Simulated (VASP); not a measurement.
# SrAg2Sn2 (I4/mmm) in VASP: single point with PBEsol

Aim: the single point of SrAg2Sn2 with PBEsol.

Everything below comes from runs of VASP 6.6.1. Logs are shortened: lines on timing, memory, paths and dates and some standing lists are left out, and cuts for length are marked.

**1. The cell of the first run**

Symmetry: I4/mmm, No. 139, tetragonal system. The conventional cell has a = 4.762 Å, b = 4.762 Å, c = 11.614 Å, α = 90.00°, β = 90.00°, γ = 90.00°. Within 4.8 Å of Sr (site symmetry 4/mmm) lie 10 Sn at 3.66 to 4.37 Å and 8 Ag at 3.75 Å and 4 Sr at 4.76 Å. Ag (site symmetry -4m2) has 4 Sn at 2.80 Å and 4 Ag at 3.37 Å and 4 Sr at 3.75 Å within 3.8 Å. Sn (site symmetry 4mm) has 4 Ag at 2.80 Å and 1 Sn at 2.88 Å and 4 Sr at 3.66 Å within 3.7 Å.

**2. Single point, PBEsol (26.34 Å³/atom)**

File INCAR:

```
SYSTEM = SrAg2Sn2
  PREC = Accurate
  ENCUT = 520
  EDIFF = 1E-6
  ISMEAR = 0
  SIGMA = 0.1
  LREAL = .FALSE.
  LASPH = .TRUE.
  NELM = 60
  ALGO = Fast
  ISIF = 2
  LWAVE = .FALSE.
  LCHARG = .TRUE.
  GGA = PS
  LELF = .TRUE.
  LVHAR = .TRUE.
  NBANDS = 38
```

File KPOINTS:

```
Automatic mesh
0
G
  12 12 12
  0 0 0
```

File POSCAR:

```
SrAg2Sn2
1.0
   -2.3810247262      2.3810247262      5.8070168578
    2.3810247262     -2.3810247262      5.8070168578
    2.3810247262      2.3810247262     -5.8070168578
Sr Ag Sn
1 2 2
Direct
    0.0000000000      0.0000000000      0.0000000000
    0.7500000000      0.2500000000      0.5000000000
    0.2500000000      0.7500000000      0.5000000000
    0.3761301804      0.3761301804      0.0000000000
    0.6238698196      0.6238698196      0.0000000000
```

Potentials or basis: VASP PAW PBE potentials, release 64 (Sr_sv, Ag, Sn_d).

Run with:

```
$ cat potpaw_PBE.64/Sr_sv/POTCAR potpaw_PBE.64/Ag/POTCAR potpaw_PBE.64/Sn_d/POTCAR > POTCAR
$ mpirun -np 1 vasp_std > vasp.out
```

OUTCAR:

```text
SYSTEM = SrAg2Sn2
   PREC = Accurate
   ENCUT = 520
   EDIFF = 1E-6
   ISMEAR = 0
   LREAL = .FALSE.
   LASPH = .TRUE.
   NELM = 60
   ISIF = 2
   GGA = PS

 ion  position               nearest neighbor table
   1  0.000  0.000  0.000-   5 3.66   5 3.66   5 3.66   4 3.66   5 3.66   4 3.66   4 3.66   4 3.66
                             2 3.75   3 3.75   2 3.75   3 3.75   2 3.75   2 3.75   3 3.75   3 3.75
   2  0.750  0.250  0.500-   4 2.80   5 2.80   4 2.80   5 2.80   3 3.37   3 3.37   3 3.37   3 3.37
                             1 3.75   1 3.75   1 3.75   1 3.75
   3  0.250  0.750  0.500-   4 2.80   5 2.80   4 2.80   5 2.80   2 3.37   2 3.37   2 3.37   2 3.37
                             1 3.75   1 3.75   1 3.75   1 3.75
   4  0.376  0.376  0.000-   2 2.80   3 2.80   3 2.80   2 2.80   5 2.88   1 3.66   1 3.66   1 3.66
                             1 3.66   1 4.37
   5  0.624  0.624  0.000-   3 2.80   2 2.80   2 2.80   3 2.80   4 2.88   1 3.66   1 3.66   1 3.66
                             1 3.66   1 4.37

  LATTYP: Found a body centered tetragonal cell.
 ALAT       =     4.7620494524
 C/A-ratio  =     2.4388729751

  Lattice vectors:

 A1 = (  -2.3810247262,   2.3810247262,   5.8070168578)
 A2 = (   2.3810247262,  -2.3810247262,   5.8070168578)
 A3 = (   2.3810247262,   2.3810247262,  -5.8070168578)

Analysis of symmetry for initial positions (statically):
=====================================================================
 Subroutine PRICEL returns:
 Original cell was already a primitive cell.

 Routine SETGRP: Setting up the symmetry group for a
 body centered tetragonal supercell.

 Subroutine GETGRP returns: Found 16 space group operations
 (whereof 16 operations were pure point group operations)
 out of a pool of 16 trial point group operations.

The static configuration has the point symmetry D_4h.

Analysis of symmetry for dynamics (positions and initial velocities):
=====================================================================
 Subroutine PRICEL returns:
 Original cell was already a primitive cell.

 Routine SETGRP: Setting up the symmetry group for a
 body centered tetragonal supercell.

 Subroutine GETGRP returns: Found 16 space group operations
 (whereof 16 operations were pure point group operations)
 out of a pool of 16 trial point group operations.

The dynamic configuration has the point symmetry D_4h.

 Subroutine INISYM returns: Found 16 space group operations
 (whereof 16 operations are pure point group operations),
 and found     1 'primitive' translations

[... 104 lines left out ...]
   IBRION =     -1    ionic relax: 0-MD 1-quasi-New 2-CG
   NFREE  =      0    steps in history (QN), initial steepest desc. (CG)
   ISIF   =      2    stress and relaxation
   ISYM   =      2    0-nonsym 1-usesym 2-fastsym
   POTIM  = 0.5000    time-step for ionic-motion
   TEBEG  =    0.0;   TEEND  =   0.0 temperature during run
   PSTRESS=    0.0 pullay stress
   NELECT =      60.0000    total number of electrons
   NUPDOWN=      -1.0000    fix difference up-down
   EMIN   =  10.00;   EMAX   =-10.00  energy-range for DOS
   EFERMI =   0.00;   METHOD = LEGACY
   ISMEAR =     0;   SIGMA  =   0.10  broadening in eV -4-tet -1-fermi 0-gaus
   EFERMI_NEDOS =   21; number of points for ismear=-14 and -15
   IALGO  =     68    algorithm
   IMIX   =      4    mixing-type and parameters
     AMIX     =   0.40;   BMIX     =  1.00
     AMIX_MAG =   1.60;   BMIX_MAG =  1.00
  volume/ion in A,a.u.               =      26.34       177.73
  Fermi-wavevector in a.u.,A,eV,Ry     =   1.259732  2.380549 21.591434  1.586926
  Thomas-Fermi vector in A             =   2.393277
   LORBIT       =      0    0 simple, 1 ext, 2 COOP (PROOUT), +10 PAW based schemes
   GGA     = PS    functional components
   LHFCALC =     F    Hartree Fock is set to
   AEXX    =    0.0000 exact exchange contribution
   IVDW    =     0    specifies the selected vdW correction
   LEPSILON=     F    determine dielectric tensor
   LRPA    =     F    only Hartree local field effects (RPA)
 non-spin polarized calculation
 RMM-DIIS sequential band-by-band and
 Gauss-broadening in eV      SIGMA  =   0.10
  energy-cutoff  :      520.00
  volume of cell :      131.69
 maximum number of plane-waves:      3576
 NGX is ok and might be reduce to    50
   NGX = 25   NGY = 25   NGZ = 25

 number of electron      60.0000007 magnetization

 Free energy of the ion-electron system (eV)
  ---------------------------------------------------
  ext. energy  EPLUGINS =         0.00000000
  ---------------------------------------------------
  free energy    TOTEN  =       -18.83168776 eV

  energy without entropy =      -18.82393263  energy(sigma->0) =      -18.82781019

 E-fermi :   5.8699     XC(G=0): -10.1990

 val. band max:        5.8552695016   @ k =  -0.0833  -0.3333   0.0833
 cond. band min:       5.8714686694   @ k =   0.4167   0.1667   0.0000
 fundamental gap:      0.0161991678
 Fermi energy:         5.8698813735

 k-point     1 :       0.0000    0.0000    0.0000
  band No.  band energies     occupation
      1     -29.8241      2.00000
      2     -15.3254      2.00000
      3     -15.2222      2.00000
      4     -15.2222      2.00000
      5     -15.1495      2.00000
      6     -15.1401      2.00000
[... 973 lines left out ...]
     37      10.3760      0.00000
     38      10.9211      0.00000

 [... further k-points ...]

------------------------ aborting loop because EDIFF is reached ----------------------------------------

  FORCE on cell =-STRESS in cart. coord.  units (eV):
  Direction    XX          YY          ZZ          XY          YZ          ZX
  --------------------------------------------------------------------------------------
  -------------------------------------------------------------------------------------
  Total       -2.4531857     -2.4531857     -2.5032246      0.0000000      0.0000000      0.0000000
  in kB      -29.8469605    -29.8469605    -30.4557651      0.0000000      0.0000000      0.0000000
  external PRESSURE =     -30.0498954 kB  Pullay stress =       0.0000000 kB

 VOLUME and BASIS-vectors are now :
 -----------------------------------------------------------------------------
  energy-cutoff  :      520.00
  volume of cell :      131.69
      direct lattice vectors                 reciprocal lattice vectors
    -2.381024726  2.381024726  5.807016858     0.000000000  0.209993619  0.086102729
     2.381024726 -2.381024726  5.807016858     0.209993619  0.000000000  0.086102729
     2.381024726  2.381024726 -5.807016858     0.209993619  0.209993619  0.000000000

 POSITION                                       TOTAL-FORCE (eV/Angst)
 -----------------------------------------------------------------------------------
      0.00000      0.00000      0.00000         0.000000      0.000000      0.000000
     -0.00000      2.38102      2.90351         0.000000      0.000000     -0.000000
      2.38102     -0.00000      2.90351         0.000000      0.000000     -0.000000
      0.00000      0.00000      4.36839        -0.000000     -0.000000      0.007364
      0.00000      0.00000      7.24565        -0.000000     -0.000000     -0.007364
 -----------------------------------------------------------------------------------
    total drift:                               -0.000000     -0.000000      0.000000

  FREE ENERGIE OF THE ION-ELECTRON SYSTEM (eV)
  ---------------------------------------------------
  free  energy   TOTEN  =       -18.8316877558 eV

  energy  without entropy=      -18.8239326254  energy(sigma->0) =      -18.82781019
```

OSZICAR:

```text
N       E                     dE             d eps       ncg     rms          rms(c)
DAV:   1     0.609537007844E+03    0.60954E+03   -0.28869E+04 13176   0.204E+03
DAV:   2     0.558963484238E+02   -0.55364E+03   -0.53461E+03 12452   0.574E+02
DAV:   3    -0.164836418540E+02   -0.72380E+02   -0.70929E+02 13706   0.172E+02
[... 19 lines left out ...]
RMM:  23    -0.188316826840E+02   -0.21251E-05   -0.16793E-05 14882   0.177E-02    0.663E-04
RMM:  24    -0.188316843417E+02   -0.16577E-05   -0.13547E-05 14332   0.162E-02    0.403E-04
RMM:  25    -0.188316857025E+02   -0.13608E-05   -0.11200E-05 13895   0.147E-02    0.205E-04
RMM:  26    -0.188316868238E+02   -0.11213E-05   -0.93096E-06 13034   0.133E-02    0.177E-04
RMM:  27    -0.188316877558E+02   -0.93203E-06   -0.78422E-06 12500   0.122E-02
   1 F= -.18831688E+02 E0= -.18827810E+02  d E =-.775513E-02
```

Wall time 36 min (1 thread of Intel Xeon Platinum 8488C (Sapphire Rapids), shared host); peak memory 0.92 GiB.

Results:

| Quantity | Value |
| --- | --- |
| Free energy | -18.8317 eV |
| Pressure | -3.0 GPa |
| Largest force | 0.007 eV/Å |
| Band gap on the k mesh | zero (bands 30 and 31 overlap by 2.36 eV) |

Forces on the atoms (eV/Å):
```
Sr   0.000  0.000  0.000
Ag   0.000  0.000  0.000
Ag   0.000  0.000  0.000
Sn   0.000  0.000  0.007
Sn   0.000  0.000 -0.007
```

Caveat: the cell stands under tension; the PAW data sets were made with another functional, which shifts forces and pressure a little; spin-orbit coupling is left out, which moves the levels of the heavy elements.
